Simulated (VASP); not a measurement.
# EuP (Fm-3m) in VASP: notebook

Aim: see how the results for EuP move with the level of theory and the settings. Levels: LDA, PBEsol. Tasks: single point.

Everything below comes from runs of VASP 6.6.1. Logs are shortened: lines on timing, memory, paths and dates and some standing lists are left out, and cuts for length are marked.

### Step 1. The structure

Symmetry: Fm-3m, No. 225, cubic system. Conventional cell: a = 5.916 Å, b = 5.916 Å, c = 5.916 Å, α = 90.00°, β = 90.00°, γ = 90.00°. Eu (site symmetry m-3m) is surrounded by 6 P at 2.96 Å. P (site symmetry m-3m) has 6 Eu at 2.96 Å as nearest neighbours.

The cell comes from a database or a generator and needn't be the stable form of this composition.

### Step 2. Single point, LDA, collinear spin, typed start

Input file INCAR:

```
SYSTEM = EuP
  PREC = Accurate
  ENCUT = 520
  EDIFF = 1E-6
  ISMEAR = -1
  SIGMA = 0.05
  LREAL = .False.
  LASPH = .True.
  NELM = 150
  ALGO = Normal
  ISIF = 2
  LWAVE = .False.
  LCHARG = .False.
  ISPIN = 2
  MAGMOM = 7 0
  LORBIT = 11
  LMAXMIX = 6
  GGA = CA
  NBANDS = 22
```

Input file KPOINTS:

```
regular mesh
0
Gamma
  10 10 10
  0 0 0
```

Input file POSCAR:

```
EuP
1.0
    0.0000000000      2.9580733393      2.9580733393
    2.9580733393      0.0000000000      2.9580733393
    2.9580733393      2.9580733393      0.0000000000
Eu P
1 1
Direct
    0.0000000000      0.0000000000      0.0000000000
    0.5000000000      0.5000000000      0.5000000000
```

Potentials or basis: VASP PAW PBE potentials, release 64 (Eu, P).

The run is started by

```sh
> cat potpaw_PBE.64/Eu/POTCAR potpaw_PBE.64/P/POTCAR > POTCAR
> mpirun -np 1 vasp_std > vasp.out
```

OUTCAR:

```text
SYSTEM = EuP
   PREC = Accurate
   ENCUT = 520
   EDIFF = 1E-6
   ISMEAR = -1
   LREAL = .False.
   LASPH = .True.
   NELM = 150
   ISIF = 2
   ISPIN = 2
   LORBIT = 11
   GGA = CA

 ion  position               nearest neighbor table
   1  0.000  0.000  0.000-   2 2.96   2 2.96   2 2.96   2 2.96   2 2.96   2 2.96
   2  0.500  0.500  0.500-   1 2.96   1 2.96   1 2.96   1 2.96   1 2.96   1 2.96

  LATTYP: Found a face centered cubic cell.
 ALAT       =     5.9161466786

  Lattice vectors:

 A1 = (   0.0000000000,   2.9580733393,   2.9580733393)
 A2 = (   2.9580733393,   0.0000000000,   2.9580733393)
 A3 = (   2.9580733393,   2.9580733393,   0.0000000000)

Analysis of symmetry for initial positions (statically):
=====================================================================
 Subroutine PRICEL returns:
 Original cell was already a primitive cell.

 Routine SETGRP: Setting up the symmetry group for a
 face centered cubic supercell.

 Subroutine GETGRP returns: Found 48 space group operations
 (whereof 48 operations were pure point group operations)
 out of a pool of 48 trial point group operations.

The static configuration has the point symmetry O_h .

Analysis of symmetry for dynamics (positions and initial velocities):
=====================================================================
 Subroutine PRICEL returns:
 Original cell was already a primitive cell.

 Routine SETGRP: Setting up the symmetry group for a
 face centered cubic supercell.

 Subroutine GETGRP returns: Found 48 space group operations
 (whereof 48 operations were pure point group operations)
 out of a pool of 48 trial point group operations.

The dynamic configuration has the point symmetry O_h .

Analysis of structural, dynamic, and magnetic symmetry:
=====================================================================
 Subroutine PRICEL returns:
 Original cell was already a primitive cell.

 Routine SETGRP: Setting up the symmetry group for a
 face centered cubic supercell.

 Subroutine GETGRP returns: Found 48 space group operations
 (whereof 48 operations were pure point group operations)
 out of a pool of 48 trial point group operations.

The overall configuration has the point symmetry O_h .

 Subroutine INISYM returns: Found 48 space group operations
[... 110 lines left out ...]
   EMIN   =  10.00;   EMAX   =-10.00  energy-range for DOS
   EFERMI =   0.00;   METHOD = LEGACY
   ISMEAR =    -1;   SIGMA  =   0.05  broadening in eV -4-tet -1-fermi 0-gaus
   EFERMI_NEDOS =   21; number of points for ismear=-14 and -15
   IALGO  =     38    algorithm
   IMIX   =      4    mixing-type and parameters
     AMIX     =   0.40;   BMIX     =  1.00
     AMIX_MAG =   1.60;   BMIX_MAG =  1.00
  volume/ion in A,a.u.               =      25.88       174.67
  Fermi-wavevector in a.u.,A,eV,Ry     =   1.230826  2.325925 20.611922  1.514934
  Thomas-Fermi vector in A             =   2.365660
   LORBIT       =     11    0 simple, 1 ext, 2 COOP (PROOUT), +10 PAW based schemes
   GGA     = CA    functional components
   LHFCALC =     F    Hartree Fock is set to
   AEXX    =    0.0000 exact exchange contribution
   IVDW    =     0    specifies the selected vdW correction
   LEPSILON=     F    determine dielectric tensor
   LRPA    =     F    only Hartree local field effects (RPA)
 spin polarized calculation
  energy-cutoff  :      520.00
  volume of cell :       51.77
 maximum number of plane-waves:      1411
   NGX = 15   NGY = 15   NGZ = 15

 number of electron      22.0000000 magnetization       6.2516709

 Free energy of the ion-electron system (eV)
  ---------------------------------------------------
  ext. energy  EPLUGINS =         0.00000000
  ---------------------------------------------------
  free energy    TOTEN  =       -19.84514642 eV

  energy without entropy =      -19.81080917  energy(sigma->0) =      -19.82797780

 E-fermi :   2.6164     XC(G=0): -10.1599

 val. band max:        2.6016131244   @ k =   0.2000   0.1000   0.0000
 cond. band min:       2.6250300357   @ k =  -0.2000   0.2000   0.0000
 fundamental gap:      0.0234169113
 Fermi energy:         2.6163958974

 spin component 1

 k-point     1 :       0.0000    0.0000    0.0000
  band No.  band energies     occupation
      1     -37.8512      1.00000
      2     -16.5104      1.00000
      3     -16.5104      1.00000
      4     -16.5104      1.00000
      5      -6.6189      1.00000
      6       1.9038      1.00000
[... 589 lines left out ...]
     21      10.1094      0.00000
     22      12.3862      0.00000

 [... further k-points ...]

 spin component 2

 k-point     1 :       0.0000    0.0000    0.0000
  band No.  band energies     occupation
      1     -35.2103      1.00000
      2     -14.5553      1.00000
      3     -14.5553      1.00000
      4     -14.5553      1.00000
      5      -6.6976      1.00000
      6       3.1998      0.00001
[... 589 lines left out ...]
     21      10.7060      0.00000
     22      12.7419      0.00000

 [... further k-points ...]
[... 5 lines left out ...]
  --------------------------------------------------------------------------------------
  -------------------------------------------------------------------------------------
  Total       -2.0175065     -2.0175065     -2.0175065     -0.0000000     -0.0000000      0.0000000
  in kB      -62.4408360    -62.4408360    -62.4408360     -0.0000000     -0.0000000      0.0000000
  external PRESSURE =     -62.4408360 kB  Pullay stress =       0.0000000 kB

 VOLUME and BASIS-vectors are now :
 -----------------------------------------------------------------------------
  energy-cutoff  :      520.00
  volume of cell :       51.77
      direct lattice vectors                 reciprocal lattice vectors
     0.000000000  2.958073339  2.958073339    -0.169028940  0.169028940  0.169028940
     2.958073339  0.000000000  2.958073339     0.169028940 -0.169028940  0.169028940
     2.958073339  2.958073339  0.000000000     0.169028940  0.169028940 -0.169028940

 POSITION                                       TOTAL-FORCE (eV/Angst)
 -----------------------------------------------------------------------------------
      0.00000      0.00000      0.00000         0.000000      0.000000      0.000000
      2.95807      2.95807      2.95807         0.000000      0.000000     -0.000000
 -----------------------------------------------------------------------------------
    total drift:                                0.000000     -0.000000     -0.000000

  FREE ENERGIE OF THE ION-ELECTRON SYSTEM (eV)
  ---------------------------------------------------
  free  energy   TOTEN  =       -19.8451464206 eV

  energy  without entropy=      -19.8108091710  energy(sigma->0) =      -19.82797780

 total charge

# of ion       s       p       d       f       tot
--------------------------------------------------
    1        2.035   5.683   0.445   6.396  14.559
    2        1.039   1.456   0.000   0.000   2.495
--------------------------------------------------
tot          3.074   7.139   0.445   6.396  17.055

 magnetization (x)

# of ion       s       p       d       f       tot
--------------------------------------------------
    1       -0.008  -0.090   0.045   6.338   6.285
    2       -0.010  -0.123   0.000   0.000  -0.133
--------------------------------------------------
tot         -0.018  -0.212   0.045   6.338   6.153
```

OSZICAR:

```text
N       E                     dE             d eps       ncg     rms          rms(c)
DAV:   1     0.125669497148E+03    0.12567E+03   -0.79970E+03  5756   0.407E+03
DAV:   2     0.156897737645E+01   -0.12410E+03   -0.10953E+03  5704   0.348E+02
DAV:   3    -0.162454063449E+02   -0.17814E+02   -0.17372E+02  6018   0.997E+01
[... 11 lines left out ...]
DAV:  15    -0.198427066538E+02    0.29224E-02   -0.20728E-03  7010   0.967E-01    0.885E-01
DAV:  16    -0.198449006169E+02   -0.21940E-02   -0.67252E-04  6692   0.491E-01    0.711E-01
DAV:  17    -0.198451421858E+02   -0.24157E-03   -0.20516E-04  6866   0.272E-01    0.122E-01
DAV:  18    -0.198451460833E+02   -0.38975E-05   -0.27641E-05  7562   0.584E-02    0.702E-02
DAV:  19    -0.198451464206E+02   -0.33731E-06   -0.18065E-06  5256   0.172E-02
   1 F= -.19845146E+02 E0= -.19827978E+02  d E =-.343372E-01  mag=     6.2521
```

It took 2.3 min on 1 thread of AMD EPYC 7R13 (Zen 3), shared host; peak memory 0.2 GiB.

What came out:

```
Free energy                                           : -19.8451 eV
Pressure                                              : -6.2 GPa
Band gap on the k mesh                                : none (metal or under the smearing width)
Net moment                                            : 6.25 μB per cell
Site moments                                          : Eu +6.29; P -0.13 μB
Valence electrons inside the program's atomic spheres : Eu 14.56; P 2.50
```

Levels at points of the mesh, in eV from the Fermi level:
Spin up:
```
           k point  band 10  band 11  band 12  band 13  band 14  band 15  band 16  band 17  band 18  band 19
(0.00, 0.00, 0.00)    -0.23    -0.23    -0.23     1.53     1.53     1.53     2.37     2.37     2.37     3.18
(0.50, 0.00, 0.00)    -0.33    -0.33    -0.28    -0.28    -0.23    -0.23     4.89     5.05     5.05     5.19
(0.50, 0.50, 0.00)    -0.30    -0.29    -0.29    -0.24     0.50     0.72     0.72     4.31     5.07     5.96
```
Spin down:
| k point | band 5 | band 6 | band 7 | band 8 | band 9 | band 10 | band 11 | band 12 |
| --- | --- | --- | --- | --- | --- | --- | --- | --- |
| (0.00, 0.00, 0.00) | -9.31 | 0.58 | 0.58 | 0.58 | 2.85 | 2.85 | 2.85 | 3.73 |
| (0.50, 0.00, 0.00) | -7.85 | -3.04 | -1.10 | -1.10 | 3.40 | 3.79 | 3.79 | 3.94 |
| (0.50, 0.50, 0.00) | -8.59 | -1.21 | 0.04 | 0.04 | 0.84 | 3.87 | 3.91 | 3.95 |

Caveat: the PAW data sets were made with another functional, which shifts forces and pressure a little; spin-orbit coupling is left out, which moves the levels of the heavy elements; a cell with one magnetic atom can't hold antiferromagnetic order, which such compounds often take; without U or exact exchange the f levels are misplaced, which can shift volumes.

### Step 3. Single point, PBEsol, collinear spin, typed start

Input file INCAR:

```
PREC = Accurate
ENCUT = 520
EDIFF = 1E-7
ISMEAR = -1
SIGMA = 0.05
LREAL = F
LASPH = T
NELM = 150
ALGO = Fast
ISIF = 2
LWAVE = F
LCHARG = F
ISPIN = 2
MAGMOM = 7 0
LORBIT = 11
LMAXMIX = 6
GGA = PS
NBANDS = 22
```

Input file KPOINTS:

```
Automatic mesh
0
Gamma
  10 10 10
```

POSCAR is that of step 2.

Potentials or basis: VASP PAW PBE potentials, release 64 (Eu, P).

The run is started by

```sh
> cat potpaw_PBE.64/Eu/POTCAR potpaw_PBE.64/P/POTCAR > POTCAR
> mpirun -np 1 vasp_std > vasp.out
```

OUTCAR:

```text
PREC = Accurate
   ENCUT = 520
   EDIFF = 1E-7
   ISMEAR = -1
   LREAL = F
   LASPH = T
   NELM = 150
   ISIF = 2
   ISPIN = 2
   LORBIT = 11
   GGA = PS

 ion  position               nearest neighbor table
   1  0.000  0.000  0.000-   2 2.96   2 2.96   2 2.96   2 2.96   2 2.96   2 2.96
   2  0.500  0.500  0.500-   1 2.96   1 2.96   1 2.96   1 2.96   1 2.96   1 2.96

  LATTYP: Found a face centered cubic cell.
 ALAT       =     5.9161466786

  Lattice vectors:

 A1 = (   0.0000000000,   2.9580733393,   2.9580733393)
 A2 = (   2.9580733393,   0.0000000000,   2.9580733393)
 A3 = (   2.9580733393,   2.9580733393,   0.0000000000)

Analysis of symmetry for initial positions (statically):
=====================================================================
 Subroutine PRICEL returns:
 Original cell was already a primitive cell.

 Routine SETGRP: Setting up the symmetry group for a
 face centered cubic supercell.

 Subroutine GETGRP returns: Found 48 space group operations
 (whereof 48 operations were pure point group operations)
[... 793 lines left out ...]
  band No.  band energies     occupation
      1     -35.0950      1.00000
      2     -14.3942      1.00000
      3     -14.3942      1.00000
      4     -14.3942      1.00000
      5      -6.6229      1.00000
      6       3.3130      0.00001
[... 589 lines left out ...]
     21      10.8691      0.00000
     22      12.9129      0.00000

 [... further k-points ...]
[... 5 lines left out ...]
  --------------------------------------------------------------------------------------
  -------------------------------------------------------------------------------------
  Total       -1.4404261     -1.4404261     -1.4404261      0.0000000      0.0000000      0.0000000
  in kB      -44.5804829    -44.5804829    -44.5804829      0.0000000      0.0000000      0.0000000
  external PRESSURE =     -44.5804829 kB  Pullay stress =       0.0000000 kB

 VOLUME and BASIS-vectors are now :
 -----------------------------------------------------------------------------
  energy-cutoff  :      520.00
  volume of cell :       51.77
      direct lattice vectors                 reciprocal lattice vectors
     0.000000000  2.958073339  2.958073339    -0.169028940  0.169028940  0.169028940
     2.958073339  0.000000000  2.958073339     0.169028940 -0.169028940  0.169028940
     2.958073339  2.958073339  0.000000000     0.169028940  0.169028940 -0.169028940

 POSITION                                       TOTAL-FORCE (eV/Angst)
 -----------------------------------------------------------------------------------
      0.00000      0.00000      0.00000         0.000000      0.000000      0.000000
      2.95807      2.95807      2.95807        -0.000000     -0.000000     -0.000000
 -----------------------------------------------------------------------------------
    total drift:                                0.000000     -0.000000     -0.000000

  FREE ENERGIE OF THE ION-ELECTRON SYSTEM (eV)
  ---------------------------------------------------
  free  energy   TOTEN  =       -19.8207870610 eV

  energy  without entropy=      -19.7868342338  energy(sigma->0) =      -19.80381065

 total charge

# of ion       s       p       d       f       tot
--------------------------------------------------
    1        2.038   5.707   0.436   6.392  14.573
    2        1.041   1.461   0.000   0.000   2.502
--------------------------------------------------
tot          3.078   7.169   0.436   6.392  17.075

 magnetization (x)

# of ion       s       p       d       f       tot
--------------------------------------------------
    1       -0.010  -0.103   0.051   6.338   6.276
    2       -0.012  -0.139   0.000   0.000  -0.151
--------------------------------------------------
tot         -0.022  -0.242   0.051   6.338   6.125
```

OSZICAR:

```text
N       E                     dE             d eps       ncg     rms          rms(c)
DAV:   1     0.126839037755E+03    0.12684E+03   -0.79978E+03  5762   0.407E+03
DAV:   2     0.202004816956E+01   -0.12482E+03   -0.10991E+03  5690   0.350E+02
DAV:   3    -0.157861951127E+02   -0.17806E+02   -0.17373E+02  6030   0.993E+01
[... 34 lines left out ...]
RMM:  38    -0.198207860478E+02   -0.31334E-06   -0.27804E-06  5487   0.225E-02    0.791E-02
RMM:  39    -0.198207862910E+02   -0.24324E-06   -0.19408E-06  5343   0.199E-02    0.757E-02
RMM:  40    -0.198207865288E+02   -0.23779E-06   -0.16042E-06  5312   0.180E-02    0.668E-02
RMM:  41    -0.198207868517E+02   -0.32291E-06   -0.14044E-06  5607   0.162E-02    0.362E-02
RMM:  42    -0.198207869950E+02   -0.14324E-06   -0.10891E-06  5171   0.144E-02    0.184E-02
RMM:  43    -0.198207870610E+02   -0.65999E-07   -0.75546E-07  4953   0.121E-02
   1 F= -.19820787E+02 E0= -.19803811E+02  d E =-.339528E-01  mag=     6.2277
```

stdout:

```text
POSCAR found type information on POSCAR EuP
 POSCAR found :  2 types and       2 ions
 scaLAPACK will be used
 -----------------------------------------------------------------------------
|                                                                             |
|                                                                             |
[... 108 lines left out ...]
WARNING in EDDRMM: call to ZHEGV failed, returncode =   8  4      3
WARNING in EDDRMM: call to ZHEGV failed, returncode =   8  4     20
WARNING in EDDRMM: call to ZHEGV failed, returncode =   8  4      2
WARNING in EDDRMM: call to ZHEGV failed, returncode =   8  4      2
WARNING in EDDRMM: call to ZHEGV failed, returncode =   8  4      3
WARNING in EDDRMM: call to ZHEGV failed, returncode =   8  4      4
WARNING in EDDRMM: call to ZHEGV failed, returncode =   8
```

Wall time 3.9 min (1 thread of Intel Xeon Platinum 8488C (Sapphire Rapids), shared host); peak memory 0.28 GiB.

What came out:

* Free energy: -19.8208 eV
* Pressure: -4.5 GPa
* Band gap on the k mesh: none (metal or under the smearing width)
* Net moment: 6.23 μB per cell
* Site moments: Eu +6.28; P -0.15 μB
* Valence electrons inside the program's atomic spheres: Eu 14.57; P 2.50

Caveat: the PAW data sets were made with another functional, which shifts forces and pressure a little; spin-orbit coupling is left out, which moves the levels of the heavy elements; a cell with one magnetic atom can't hold antiferromagnetic order, which such compounds often take; without U or exact exchange the f levels are misplaced, which can shift volumes. The state reached can hang on the start; a lower one may exist.
